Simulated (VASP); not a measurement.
# MgF2 (Sellaite): NMR shieldings

Wanted: the shieldings and field gradients at the nuclei of MgF2 (Sellaite). The cell is of the rutile type, one of the forms listed for this formula. The start is a cell from a database of measured crystal structures.

Method: PBE; plane waves and PAW (Mg, F), in the first sound run; inputs show where later runs differ, in VASP 6.6.1.

## Step 1: The starting structure

Symmetry: P4_2/mnm, No. 136, tetragonal system. The conventional cell has a = 4.625 Å, b = 4.625 Å, c = 3.052 Å, α = 90.00°, β = 90.00°, γ = 90.00°. Nearest to Mg lie 6 F at 1.98 to 2.00 Å. Nearest to F lie 3 Mg at 1.98 to 2.00 Å. Farther neighbours and most contacts between anions are not listed.

Structure file:

```cif
data_structure
_symmetry_space_group_name_H-M 'P4_2/mnm'
_symmetry_Int_Tables_number 136
_cell_length_a 4.6250
_cell_length_b 4.6250
_cell_length_c 3.0520
_cell_angle_alpha 90.000
_cell_angle_beta 90.000
_cell_angle_gamma 90.000
_cell_volume 65.28
loop_
_atom_site_label
_atom_site_type_symbol
_atom_site_symmetry_multiplicity
_atom_site_Wyckoff_symbol
_atom_site_fract_x
_atom_site_fract_y
_atom_site_fract_z
_atom_site_occupancy
Mg1 Mg 2 a 0.50000 0.50000 0.50000 1
F1 F 4 f 0.80300 0.19700 0.50000 1
```

## Step 2: Ground state

A ground-state run shows first whether the cell has a gap, which the response steps need; its size sets how fine their mesh has to be.

Contents of INCAR:

```
SYSTEM = MgF2
PREC = Accurate
ENCUT = 520
EDIFF = 1E-07
NELM = 100
ISMEAR = 0
SIGMA = 0.01
LREAL = .FALSE.
ALGO = Normal
GGA = PE
NBANDS = 22
LORBIT = 11
LWAVE = .FALSE.
LCHARG = .FALSE.
KPAR = 2
```

Contents of POSCAR:

```
MgF2
1.0
    4.6250000000      0.0000000000      0.0000000000
    0.0000000000      4.6250000000      0.0000000000
    0.0000000000      0.0000000000      3.0520000000
Mg F
2 4
Direct
    0.5000000000      0.5000000000      0.5000000000
    0.0000000000      0.0000000000      0.0000000000
    0.8030000000      0.1970000000      0.5000000000
    0.6970000000      0.6970000000      0.0000000000
    0.1970000000      0.8030000000      0.5000000000
    0.3030000000      0.3030000000      0.0000000000
```

Contents of KPOINTS:

```
Automatic mesh
0
Gamma
4 4 6
0 0 0
```

Potentials, in the order of the species: Mg and F (PBE family, release 64).

On the command line:

```console
$ mpirun -np 2 vasp_std
```

Log:

```text
[banner, memory and clock lines left out]
running    2 mpi-ranks, on    1 nodes
 distrk:  each k-point on    1 cores,    2 groups
 distr:  one band on    1 cores,    1 groups

 POSCAR found type information on POSCAR MgF
 POSCAR found :  2 types and       6 ions
 LDA part: xc-table for (Slater+PW92), standard interpolation
 POSCAR, INCAR and KPOINTS ok, starting setup
 FFT: planning ... GRIDC
 FFT: planning ... GRID_SOFT
 FFT: planning ... GRID
 WAVECAR not read
 entering main loop
       N       E                     dE             d eps       ncg     rms          rms(c)
DAV:   1     0.187090269891E+03    0.18709E+03   -0.17840E+04  1080   0.135E+03
DAV:   2    -0.252999706064E+02   -0.21239E+03   -0.20494E+03  1356   0.315E+02
DAV:   3    -0.340460237377E+02   -0.87461E+01   -0.87216E+01  1290   0.645E+01
DAV:   4    -0.340969211818E+02   -0.50897E-01   -0.50895E-01  1182   0.563E+00
DAV:   5    -0.340972024417E+02   -0.28126E-03   -0.28124E-03  1284   0.415E-01    0.101E+01
DAV:   6    -0.314575921814E+02    0.26396E+01   -0.96763E+00  1212   0.233E+01    0.298E+00
DAV:   7    -0.314792261238E+02   -0.21634E-01   -0.11543E-01  1086   0.229E+00    0.190E+00
DAV:   8    -0.315095775626E+02   -0.30351E-01   -0.53767E-02  1176   0.252E+00    0.192E-01
DAV:   9    -0.315101858347E+02   -0.60827E-03   -0.35582E-03  1224   0.430E-01    0.781E-02
DAV:  10    -0.315104234845E+02   -0.23765E-03   -0.27061E-04  1182   0.145E-01    0.177E-02
DAV:  11    -0.315104224538E+02    0.10307E-05   -0.26042E-05  1254   0.413E-02    0.389E-03
DAV:  12    -0.315104230879E+02   -0.63415E-06   -0.29181E-06  1188   0.140E-02    0.305E-03
DAV:  13    -0.315104229335E+02    0.15442E-06   -0.81625E-07  1290   0.716E-03    0.562E-04
DAV:  14    -0.315104229376E+02   -0.41086E-08   -0.23285E-08   654   0.127E-03
   1 F= -.31510423E+02 E0= -.31510423E+02  d E =-.434570E-18
```

The job ended after 20 s (2 MPI ranks of AMD EPYC 7R43, shared host; peak memory 0.31 GiB).

The logs omit lines about the potential files and the build; timing stands in the text.

Parts of OUTCAR (step 2):

```text
ion  position               nearest neighbor table
   1  0.500  0.500  0.500-   3 1.98   5 1.98   4 2.00   6 2.00   4 2.00   6 2.00   2 3.61   2 3.61
                             2 3.61   2 3.61   2 3.61   2 3.61   2 3.61   2 3.61
   2  0.000  0.000  0.000-   4 1.98   6 1.98   5 2.00   3 2.00   3 2.00   5 2.00   1 3.61   1 3.61
                             1 3.61   1 3.61   1 3.61   1 3.61   1 3.61   1 3.61
   3  0.803  0.197  0.500-   1 1.98   2 2.00   2 2.00
   4  0.697  0.697  0.000-   2 1.98   1 2.00   1 2.00
   5  0.197  0.803  0.500-   1 1.98   2 2.00   2 2.00
   6  0.303  0.303  0.000-   2 1.98   1 2.00   1 2.00

  LATTYP: Found a simple tetragonal cell.
 ALAT       =     4.6250000000
 C/A-ratio  =     0.6598918919

 Subroutine GETGRP returns: Found 16 space group operations
 (whereof  8 operations were pure point group operations)

The static configuration has the point symmetry D_2h.
 The point group associated with its full space group is D_4h.

 Found     24 irreducible k-points:

   k-points           NKPTS =     24   k-points in BZ     NKDIM =     24   number of bands    NBANDS=     22

   dimension x,y,z NGX =    36 NGY =   36 NGZ =   24
   dimension x,y,z NGXF=    72 NGYF=   72 NGZF=   48

   ENCUT  =  520.0 eV  38.22 Ry    6.18 a.u.   8.60  8.60  5.67*2*pi/ulx,y,z

   NELECT =      32.0000    total number of electrons

 k-points in reciprocal lattice and weights: Automatic mesh
   0.00000000  0.00000000  0.00000000       0.010
   0.25000000  0.00000000  0.00000000       0.042
   0.50000000  0.00000000  0.00000000       0.021
   0.25000000  0.25000000  0.00000000       0.042
   0.50000000  0.25000000  0.00000000       0.042
   0.50000000  0.50000000  0.00000000       0.010
   0.00000000  0.00000000  0.16666667       0.021
   0.25000000  0.00000000  0.16666667       0.083
   0.50000000  0.00000000  0.16666667       0.042
[...]
0.50000000  0.25000000  0.50000000       0.042
   0.50000000  0.50000000  0.50000000       0.010

 average (electrostatic) potential at core
       1 -37.9997       2 -37.9997       3 -77.4166       4 -77.4166       5 -77.4166
       6 -77.4166

 E-fermi :  -1.1489

 k-point     1 :       0.0000    0.0000    0.0000
  band No.  band energies     occupation
    ...
     12      -2.4353      2.00000
     13      -1.9396      2.00000
     14      -1.5288      2.00000
     15      -1.5288      2.00000
     16      -1.2060      2.00000
     17       5.8851      0.00000
     18      11.0392      0.00000
     19      11.0392      0.00000
     20      12.5186      0.00000
     21      13.2522      0.00000
    ...

 k-point     2 :       0.2500    0.0000    0.0000
  band No.  band energies     occupation
    ...
     12      -2.3639      2.00000
     13      -2.0334      2.00000
     14      -2.0129      2.00000
     15      -1.5708      2.00000
     16      -1.3521      2.00000
     17       6.6291      0.00000
     18      10.0576      0.00000
     19      11.4287      0.00000
     20      12.6698      0.00000
     21      13.8137      0.00000
    ...

 k-point     3 :       0.5000    0.0000    0.0000
  band No.  band energies     occupation
    ...
     12      -2.5876      2.00000
     13      -2.1894      2.00000
     14      -2.1894      2.00000
     15      -1.5845      2.00000
     16      -1.5845      2.00000
     17       8.2939      0.00000
     18       8.2939      0.00000
     19      12.2915      0.00000
     20      12.2915      0.00000
     21      14.3441      0.00000
    ...

  Total        1.4689354      1.4689354      1.5647398      0.0000000      0.0000000      0.0000000
  in kB       36.0500011     36.0500011     38.4011911      0.0000000      0.0000000      0.0000000
  external PRESSURE =      36.8337311 kB  Pullay stress =       0.0000000 kB

  energy-cutoff  :      520.00
  volume of cell :       65.28
      direct lattice vectors                 reciprocal lattice vectors
     4.625000000  0.000000000  0.000000000     0.216216216  0.000000000  0.000000000
     0.000000000  4.625000000  0.000000000     0.000000000  0.216216216  0.000000000
     0.000000000  0.000000000  3.052000000     0.000000000  0.000000000  0.327653997

 POSITION                                       TOTAL-FORCE (eV/Angst)
 -----------------------------------------------------------------------------------
      2.31250      2.31250      1.52600         0.000000      0.000000      0.000000
      0.00000      0.00000      0.00000         0.000000      0.000000      0.000000
      3.71387      0.91113      1.52600        -0.015334      0.015334      0.000000
      3.22363      3.22363      0.00000         0.015334      0.015334      0.000000
      0.91113      3.71387      1.52600         0.015334     -0.015334      0.000000
      1.40137      1.40137      0.00000        -0.015334     -0.015334      0.000000
 -----------------------------------------------------------------------------------
    total drift:                                0.000000     -0.000000     -0.000000

  FREE ENERGIE OF THE ION-ELECTRON SYSTEM (eV)
  ---------------------------------------------------
  free  energy   TOTEN  =       -31.5104229376 eV

  energy  without entropy=      -31.5104229376  energy(sigma->0) =      -31.51042294

 total charge
# of ion       s       p       d       tot
------------------------------------------
    1        0.125   0.158   0.077   0.360
    2        0.125   0.158   0.077   0.360
    3        1.731   4.432   0.000   6.164
    4        1.731   4.432   0.000   6.164
    5        1.731   4.432   0.000   6.164
    6        1.731   4.432   0.000   6.164
--------------------------------------------------
tot          7.174  18.046   0.155  25.375

[... 3 further parts left out ...]
```

The gap is read on the k-mesh alone, so it is an upper bound where the band edges lie off the mesh.

A gap read on the k-mesh alone can miss the band edges.

Numbers from this step:

```
free energy (TOTEN)            : -31.51 eV
Fermi energy                   : -1.149 eV
pressure                       : 3.683 GPa
gap on the k-mesh              : 7.091 eV
least direct gap on the k-mesh : 7.091 eV
```

The cell has a gap of 7.09 eV on this mesh and a pressure of +3.7 GPa, which holds the misfit of the given cell and coordinates with this functional, and any error of cutoff, mesh and data sets.

(Part 1 of 5 ends here.)

[Lines on the potential files, build, host, timing and source positions are cut from VASP's logs without a mark.]

[Logs are printed without paths, hosts, clocks, repeated set-up lines and the standing remarks that a program may print on its own settings, such as how far it seeks lower states.]

[Hosts, paths, dates, database ids (printed as entryN), source tags and the programs' standing remarks are cut or masked in the printed files.]
